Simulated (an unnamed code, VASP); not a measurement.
# CsBr in two plane-wave programs

Aim: how closely do two programs agree when they are given the same cell, functional and k mesh?

Method: plane waves, with VASP 6.6.1 beside it; single point at PBEsol, in the unnamed code.

The database entry behind the starting cell differs from later determinations by our own check (0.1 to 0.3 % short, probably kX units), so it need not match the best structure at ambient conditions.

## (1) Starting point

Symmetry: Pm-3m, No. 221, cubic system. Conventional cell: a = 4.286 Å, b = 4.286 Å, c = 4.286 Å, α = 90.00°, β = 90.00°, γ = 90.00°. Cs has 8 Br at 3.71 Å nearest. Br has 8 Cs at 3.71 Å nearest. Farther neighbours and most contacts between anions are not listed.

Structure file:

```
Cs Br
1.0
     4.28600    0.00000    0.00000
     0.00000    4.28600    0.00000
     0.00000    0.00000    4.28600
Cs Br
1 1
Cartesian
  0.0000 0.0000 0.0000
  2.1430 2.1430 2.1430
```

## (2) VASP: single point, PBEsol

A single point gives forces, pressure and levels at one fixed geometry, so differences don't come from the geometry; what else differs is listed under the comparison.

Lines of VASP's logs that name or quote its potential files are left out.

The input, INCAR:

```
SYSTEM = CsBr
PREC = Accurate
ENCUT = 400
EDIFF = 1E-05
NELM = 100
ISMEAR = 0
SIGMA = 0.05
LREAL = .FALSE.
ALGO = Normal
GGA = PS
NBANDS = 14
LORBIT = 11
LWAVE = .FALSE.
LCHARG = .FALSE.
KPAR = 4
```

The input, POSCAR:

```
CsBr
1.0
    4.2860000000      0.0000000000      0.0000000000
    0.0000000000      4.2860000000      0.0000000000
    0.0000000000      0.0000000000      4.2860000000
Cs Br
1 1
Direct
    0.0000000000      0.0000000000      0.0000000000
    0.5000000000      0.5000000000      0.5000000000
```

The input, KPOINTS:

```
Automatic mesh
0
Gamma
6 6 6
0 0 0
```

The projector-augmented-wave data sets are Cs_sv and Br (PBE family, release 64).

Command:

```console
$ mpirun -np 4 vasp_std
```

Numbers of over 12 decimals in the logs are rounded to 6 here.

The log of the run:

```text
[banner, memory and clock lines left out]
running    4 mpi-ranks, on    1 nodes
 distrk:  each k-point on    1 cores,    4 groups
 distr:  one band on    1 cores,    1 groups

 POSCAR found type information on POSCAR CsBr
 POSCAR found :  2 types and       2 ions
|                                                                             |
|               ----> ADVICE to this user running VASP <----                  |
|                                                                             |
|     You enforced a specific xc type in the INCAR file but a different       |
|     [... a line on the potential file left out ...]
|     I HOPE YOU KNOW WHAT YOU ARE DOING!                                     |
|                                                                             |

 LDA part: xc-table for (Slater+PW92), standard interpolation
 POSCAR, INCAR and KPOINTS ok, starting setup
 FFT: planning ... GRIDC
 FFT: planning ... GRID_SOFT
 FFT: planning ... GRID
 WAVECAR not read
 entering main loop
       N       E                     dE             d eps       ncg     rms          rms(c)
DAV:   1     0.792893461956E+02    0.79289E+02   -0.56260E+03   560   0.788E+02
DAV:   2    -0.772672355925E+00   -0.80062E+02   -0.73479E+02   826   0.145E+02
DAV:   3    -0.654564967074E+01   -0.57730E+01   -0.57535E+01   746   0.437E+01
DAV:   4    -0.659053062873E+01   -0.44881E-01   -0.44877E-01   596   0.473E+00
DAV:   5    -0.659078995476E+01   -0.25933E-03   -0.25932E-03   734   0.359E-01    0.169E+00
DAV:   6    -0.637928577981E+01    0.21150E+00   -0.19996E-01   656   0.251E+00    0.928E-01
DAV:   7    -0.634354387060E+01    0.35742E-01   -0.10641E-01   680   0.177E+00    0.535E-01
DAV:   8    -0.634467293725E+01   -0.11291E-02   -0.11384E-02   632   0.644E-01    0.993E-02
DAV:   9    -0.634456713884E+01    0.10580E-03   -0.13866E-03   692   0.209E-01    0.561E-02
DAV:  10    -0.634459847316E+01   -0.31334E-04   -0.14653E-04   662   0.830E-02    0.137E-02
DAV:  11    -0.634460211488E+01   -0.36417E-05   -0.29796E-05   686   0.312E-02
   1 F= -.63446021E+01 E0= -.63446021E+01  d E =-.769513E-14
```

From OUTCAR (step 2):

```text
ion  position               nearest neighbor table
   1  0.000  0.000  0.000-
   2  0.500  0.500  0.500-

  LATTYP: Found a simple cubic cell.
 ALAT       =     4.2860000000

 Subroutine GETGRP returns: Found 48 space group operations
 (whereof 48 operations were pure point group operations)

The static configuration has the point symmetry O_h .

 Found     20 irreducible k-points:

   k-points           NKPTS =     20   k-points in BZ     NKDIM =     20   number of bands    NBANDS=     14

   dimension x,y,z NGX =    28 NGY =   28 NGZ =   28
   dimension x,y,z NGXF=    56 NGYF=   56 NGZF=   56

   ENCUT  =  400.0 eV  29.40 Ry    5.42 a.u.   6.99  6.99  6.99*2*pi/ulx,y,z

   NELECT =      16.0000    total number of electrons

 k-points in reciprocal lattice and weights: Automatic mesh
   0.00000000  0.00000000  0.00000000       0.005
   0.16666667  0.00000000  0.00000000       0.028
   0.33333333  0.00000000  0.00000000       0.028
   0.50000000  0.00000000  0.00000000       0.014
   0.16666667  0.16666667  0.00000000       0.056
   0.33333333  0.16666667  0.00000000       0.111
   0.50000000  0.16666667  0.00000000       0.056
   0.33333333  0.33333333  0.00000000       0.056
   0.50000000  0.33333333  0.00000000       0.056
[...]
0.50000000  0.50000000  0.33333333       0.028
   0.50000000  0.50000000  0.50000000       0.005

 average (electrostatic) potential at core
       1 -49.5302       2 -63.5536

 E-fermi :  -0.1619

 k-point     1 :       0.0000    0.0000    0.0000
  band No.  band energies     occupation
    ...
      4      -6.7369      2.00000
      5      -6.7369      2.00000
      6      -0.4131      2.00000
      7      -0.4131      2.00000
      8      -0.4131      2.00000
      9       3.9139      0.00000
     10       4.3886      0.00000
     11       4.3886      0.00000
     12       8.6944      0.00000
     13       8.6944      0.00000
    ...

 k-point     2 :       0.1667    0.0000    0.0000
  band No.  band energies     occupation
    ...
      4      -6.7099      2.00000
      5      -6.7099      2.00000
      6      -0.8417      2.00000
      7      -0.4660      2.00000
      8      -0.4660      2.00000
      9       4.5692      0.00000
     10       4.5820      0.00000
     11       5.0061      0.00000
     12       8.5356      0.00000
     13       8.5356      0.00000
    ...

 k-point     3 :       0.3333    0.0000    0.0000
  band No.  band energies     occupation
    ...
      4      -6.6547      2.00000
      5      -6.6547      2.00000
      6      -1.5050      2.00000
      7      -0.5755      2.00000
      8      -0.5755      2.00000
      9       5.0499      0.00000
     10       5.9452      0.00000
     11       6.3905      0.00000
     12       8.4054      0.00000
     13       8.4054      0.00000
    ...

  Total       -0.2000712     -0.2000712     -0.2000712      0.0000000     -0.0000000      0.0000000
  in kB       -4.0713526     -4.0713526     -4.0713526      0.0000000     -0.0000000      0.0000000
  external PRESSURE =      -4.0713526 kB  Pullay stress =       0.0000000 kB

  energy-cutoff  :      400.00
  volume of cell :       78.73
      direct lattice vectors                 reciprocal lattice vectors
     4.286000000  0.000000000  0.000000000     0.233317779  0.000000000  0.000000000
     0.000000000  4.286000000  0.000000000     0.000000000  0.233317779  0.000000000
     0.000000000  0.000000000  4.286000000     0.000000000  0.000000000  0.233317779

 POSITION                                       TOTAL-FORCE (eV/Angst)
 -----------------------------------------------------------------------------------
      0.00000      0.00000      0.00000         0.000000      0.000000      0.000000
      2.14300      2.14300      2.14300         0.000000      0.000000      0.000000
 -----------------------------------------------------------------------------------
    total drift:                                0.000000      0.000000      0.000000

  FREE ENERGIE OF THE ION-ELECTRON SYSTEM (eV)
  ---------------------------------------------------
  free  energy   TOTEN  =        -6.3446021149 eV

  energy  without entropy=       -6.3446021149  energy(sigma->0) =       -6.34460211

 total charge
# of ion       s       p       d       tot
------------------------------------------
    1        1.852   4.689   0.032   6.573
    2        1.594   3.260   0.002   4.857
--------------------------------------------------
tot          3.447   7.950   0.034  11.430

[... 3 further parts left out ...]
```

The run ends at a pressure of -0.41 GPa.

## (3) the unnamed code: single point, PBEsol

The unnamed code runs on its default PAW (the set named soft_2) files.

The same cell, functional, mesh and smearing now go to the unnamed code, which takes its cutoff from its data sets.

The input, input.yaml:

```yaml
crystal:
  lattice:
    - [4.286, 0.0, 0.0]
    - [0.0, 4.286, 0.0]
    - [0.0, 0.0, 4.286]
  atoms:
    - { symbol: Cs, position: [0.0, 0.0, 0.0] }
    - { symbol: Br, position: [0.5, 0.5, 0.5] }
hamiltonian:
  xc: pbesol
  pseudopotentials: { kind: paw }
kpoints:
  mp_grid: { grid: [6, 6, 6] }
scf:
  occupations: { method: gaussian, width: 0.05 }
  n_extra_bands: 4
output:
  forces: true
  stress: true
  eigenvalues: true
```

Command:

```console
$ dft run input.yaml --threads 2 --pin off --max-ram 4608MiB --backend cpu --events-out ev --progress --plain --runs-dir out
```

The log of the run:

```text
scf.n_extra_bands = 4 over 8 filled bands (N_el = 16.0): the run solves 12 bands
Engine: dft, x86_64-unknown-linux-gnu
Pseudopotentials: kind: paw
Pseudopotential: Cs, paw, valence charge 9, recommended cutoff 420 eV (normal), Cs.paw
Pseudopotential: Br, paw, valence charge 7, recommended cutoff 420 eV (normal), Br.paw
Functional definition: PBEsol
  exchange = pbesol_x
  correlation = pbesol_c
Crystal: 2 atoms, lattice volume = 78.733 Å³
Basis set: ecut = 420 eV, 1551 PW (Γ), exchange–correlation on 60×60×60 points (8 copies of the dense FFT grid, shifted against one another)
Bands: 12, of which v1, the nominal top of the filled ones, is band 8 counted from 1 (7 counted from 0)
Symmetry: 48 space group operations
Space group: Pm-3m (ITA 221), of the structure as read, at distance tolerance 4.3e-5 Å
k-points: 20 of 216
Non-local potential: Cs, projectors of the file, l = 0: 3, l = 1: 2, l = 2: 2, l = 3: 2
Non-local potential: Br, projectors of the file, l = 0: 2, l = 1: 2, l = 2: 2
PAW form: soft (Blöchl's): semilocal exchange-correlation on the pseudo side does not see the compensation charge
PAW frozen core: Cs, regenerated for the run's functional, and the local potential with it (the file was generated under x = pbe(κ = 0.804, μ = 0.219515), c = pbe(β = 0.066725))
PAW frozen core: Br, regenerated for the run's functional, and the local potential with it (the file was generated under x = pbe(κ = 0.804, μ = 0.219515), c = pbe(β = 0.066725))
PAW one-centre angular grid: Cs, 194 points (default); XC on 64 Gauss nodes
PAW one-centre angular grid: Br, 110 points (default); XC on 64 Gauss nodes
Initial density: superposition of atomic densities (neutral atoms: chi_scale 0, normalization atom), corrected by the library's trained network
Initial wavefunctions: pseudopotential atomic-orbital guess
Functional: x = pbesol(κ = 0.804, μ = 0.123457), c = pbesol(β = 0.046)
SCF iter   1: F=—  HF=-8325.827657 eV  |F-HF|=—  |Δ(HF+E_count)|=         —  Δρ=1.85e-3  dr2=4.67e-3  ethr=1.77e-3  ⟨swp⟩=8.0  Hψ=1685  notcnv=0
preconditioner: auto → Resta (q_TF=auto, 2.092 Å⁻¹)  ε∞=2.8  [insulator: Δε(μ)=4.307 eV  Ē_g=11.629 eV  σ=0.050 eV  W_gap=1.00  n_scr=18 (ndim 8)  ℏωp=15.7 eV  f_vac=0.000  D(μ)=0.00/eV (n_scr^D=0)  ε∞_Penn≈2.8]
SCF iter   2: F=—  HF=-8325.827345 eV  |F-HF|=—  |Δ(HF+E_count)|=   3.12e-4  Δρ=9.31e-4  dr2=9.25e-4  ethr=2.92e-5  ⟨swp⟩=2.5  Hψ=554  notcnv=0
SCF iter   3: F=—  HF=-8325.827597 eV  |F-HF|=—  |Δ(HF+E_count)|=   2.51e-4  Δρ=2.36e-4  dr2=4.47e-5  ethr=5.78e-6  ⟨swp⟩=2.0  Hψ=318  notcnv=0
SCF iter   4: F=—  HF=-8325.827648 eV  |F-HF|=—  |Δ(HF+E_count)|=   5.10e-5  Δρ=2.74e-5  dr2=3.15e-7  ethr=2.79e-7  ⟨swp⟩=2.0  Hψ=377  notcnv=0
iter 5 did not close the SCF: its close was put off for the readings that it lacked (scf_convergence_deferred on its scf_iter line)
SCF iter   5: F=-8325.827648 eV  HF=-8325.827648 eV  |F-HF|=3.85e-8  |Δ(HF+E_count)|=   7.30e-7  Δρ=5.13e-6  dr2=2.03e-8  ethr=1.97e-9  ⟨swp⟩=2.0  Hψ=399  notcnv=0
SCF iter   6: F=-8325.827648 eV  HF=-8325.827648 eV  |F-HF|=7.02e-10  |Δ(HF+E_count)|=   4.34e-8  Δρ=9.62e-7  dr2=4.77e-10  ethr=1.27e-10  ⟨swp⟩=4.0  Hψ=1279  notcnv=0
SCF 1 converged in 6 iterations: F = -8325.827648 eV  dr2 = 4.77e-10
  greatest PAW one-centre occupation: 0.926 electrons in one spin orbital (limit 2), on the Cs atom at site 0 (counted from 0), in its partial waves of l = 0
SCF converged after 6 iterations
Free energy (F): -8325.827648 eV
Harris-Foulkes:  -8325.827648 eV  (|F-HF|=7.02e-10)
Internal energy: -8325.827648 eV  (E = F + TS)
E sigma→0 (E₀):  -8325.827648 eV
Fermi energy:    5.149040 eV
--- Per-component energies (eV) ---
  E_band       = -58.670843
  E_kinetic    = 276.589567
  E_local      = -414.510292  (includes V_loc(G=0)·N_el)
  E_nonlocal   = 101.627563
  E_hartree    = 121.190736
  E_xc         = -435.312285
  E_vxc        = -231.415955  (∫ρ·V_xc dr)
  E_paw        = -7186.301851  (= ΣΔE_a)
  E_vpaw       = -33.343244  (= ΣTr[D̂ρ^β])
  E_aug_tail   = -0.000001  (compensation charges beyond the density's cutoff)
  E_ewald      = -789.347517
  E_core_change = 0.236430  (= ΣΔE_core)
  E_smearing   = -0.000000  (= −TS)
  E_closure    = 0.000000  (closes the sum)
  Σ components = -8325.827648   (vs F -8325.827648, Δ=0.00e0)
--- Forces (eV/Å), atoms counted from 1 ---
  atom   1  Cs    -0.00000000    -0.00000000    -0.00000000
  atom   2  Br     0.00000000     0.00000000     0.00000000
  max |Σ_I F_I| component: 5.92e-31 eV/Å
--- Stress (GPa, compression-positive) ---
       -0.449203      -0.000000       0.000000
        0.000000      -0.449203       0.000000
        0.000000       0.000000      -0.449203
  P = ⅓ Tr σ = -0.4492 GPa (-4.492 kbar)
--- Band table (eV; the first three rows and the last of 20) ---
  k-point 0: bands = [... 4 lower, -3.3312, 2.9808, 2.9808, 2.9808, 7.3166, 7.7964, 7.7964, 12.1015]
  k-point 1: bands = [... 4 lower, -3.3042, 2.5546, 2.9293, 2.9293, 7.9744, 7.9842, 8.4058, 11.9219]
  k-point 2: bands = [... 4 lower, -3.2488, 1.8942, 2.8224, 2.8224, 8.4514, 9.3459, 9.7838, 11.7556]
  k-point 19: bands = [... 4 lower, -3.7452, 1.7762, 1.7762, 1.7762, 11.2544, 11.2544, 11.2544, 12.0000]
```

It took 0.75 s on 2 threads of AMD EPYC 7B13 (Zen 3), shared host; peak memory 0.38 GiB; 1.3 s of CPU time.

The run ends at a pressure of -0.45 GPa.

## (4) Differences

Known differences besides the potentials themselves: the cutoff is 420 eV in the unnamed code and 400 eV in VASP; the unnamed code makes its cores anew for this functional, VASP keeps those of its PBE data sets; VASP leaves aspherical gradient terms in its spheres out (LASPH is not set), the unnamed code keeps them. Total energies have different zeros and are not compared.

Compared:

```
              quantity  unnamed  VASP  difference
        pressure (GPa)   -0.45  -0.41       -0.04
gap on the k mesh (eV)   4.336  4.327      +0.009
```

A gap on the mesh is an upper bound, since the band edges may lie between its points.

## (5) Outcome

| Item | Value |
| --- | --- |
| difference in gap on the k mesh (single point, PBEsol) | 0.0088 eV |

What this shows: The difference in gap on the k mesh is 0.0088 eV (single point, PBEsol), within the 0.08 eV picked in this series as the mark of a large difference. How closely two codes agree says nothing of how well the functional describes the real material.

[Lines on the potential files, build, host, timing and source positions are cut from VASP's logs without a mark.]

[Logs are printed without paths, hosts, clocks, repeated set-up lines and the standing remarks that a program may print on its own settings, such as how far it seeks lower states.]

[Hosts, paths, dates, database ids (printed as entryN), source tags and the programs' standing remarks are cut or masked in the printed files.]
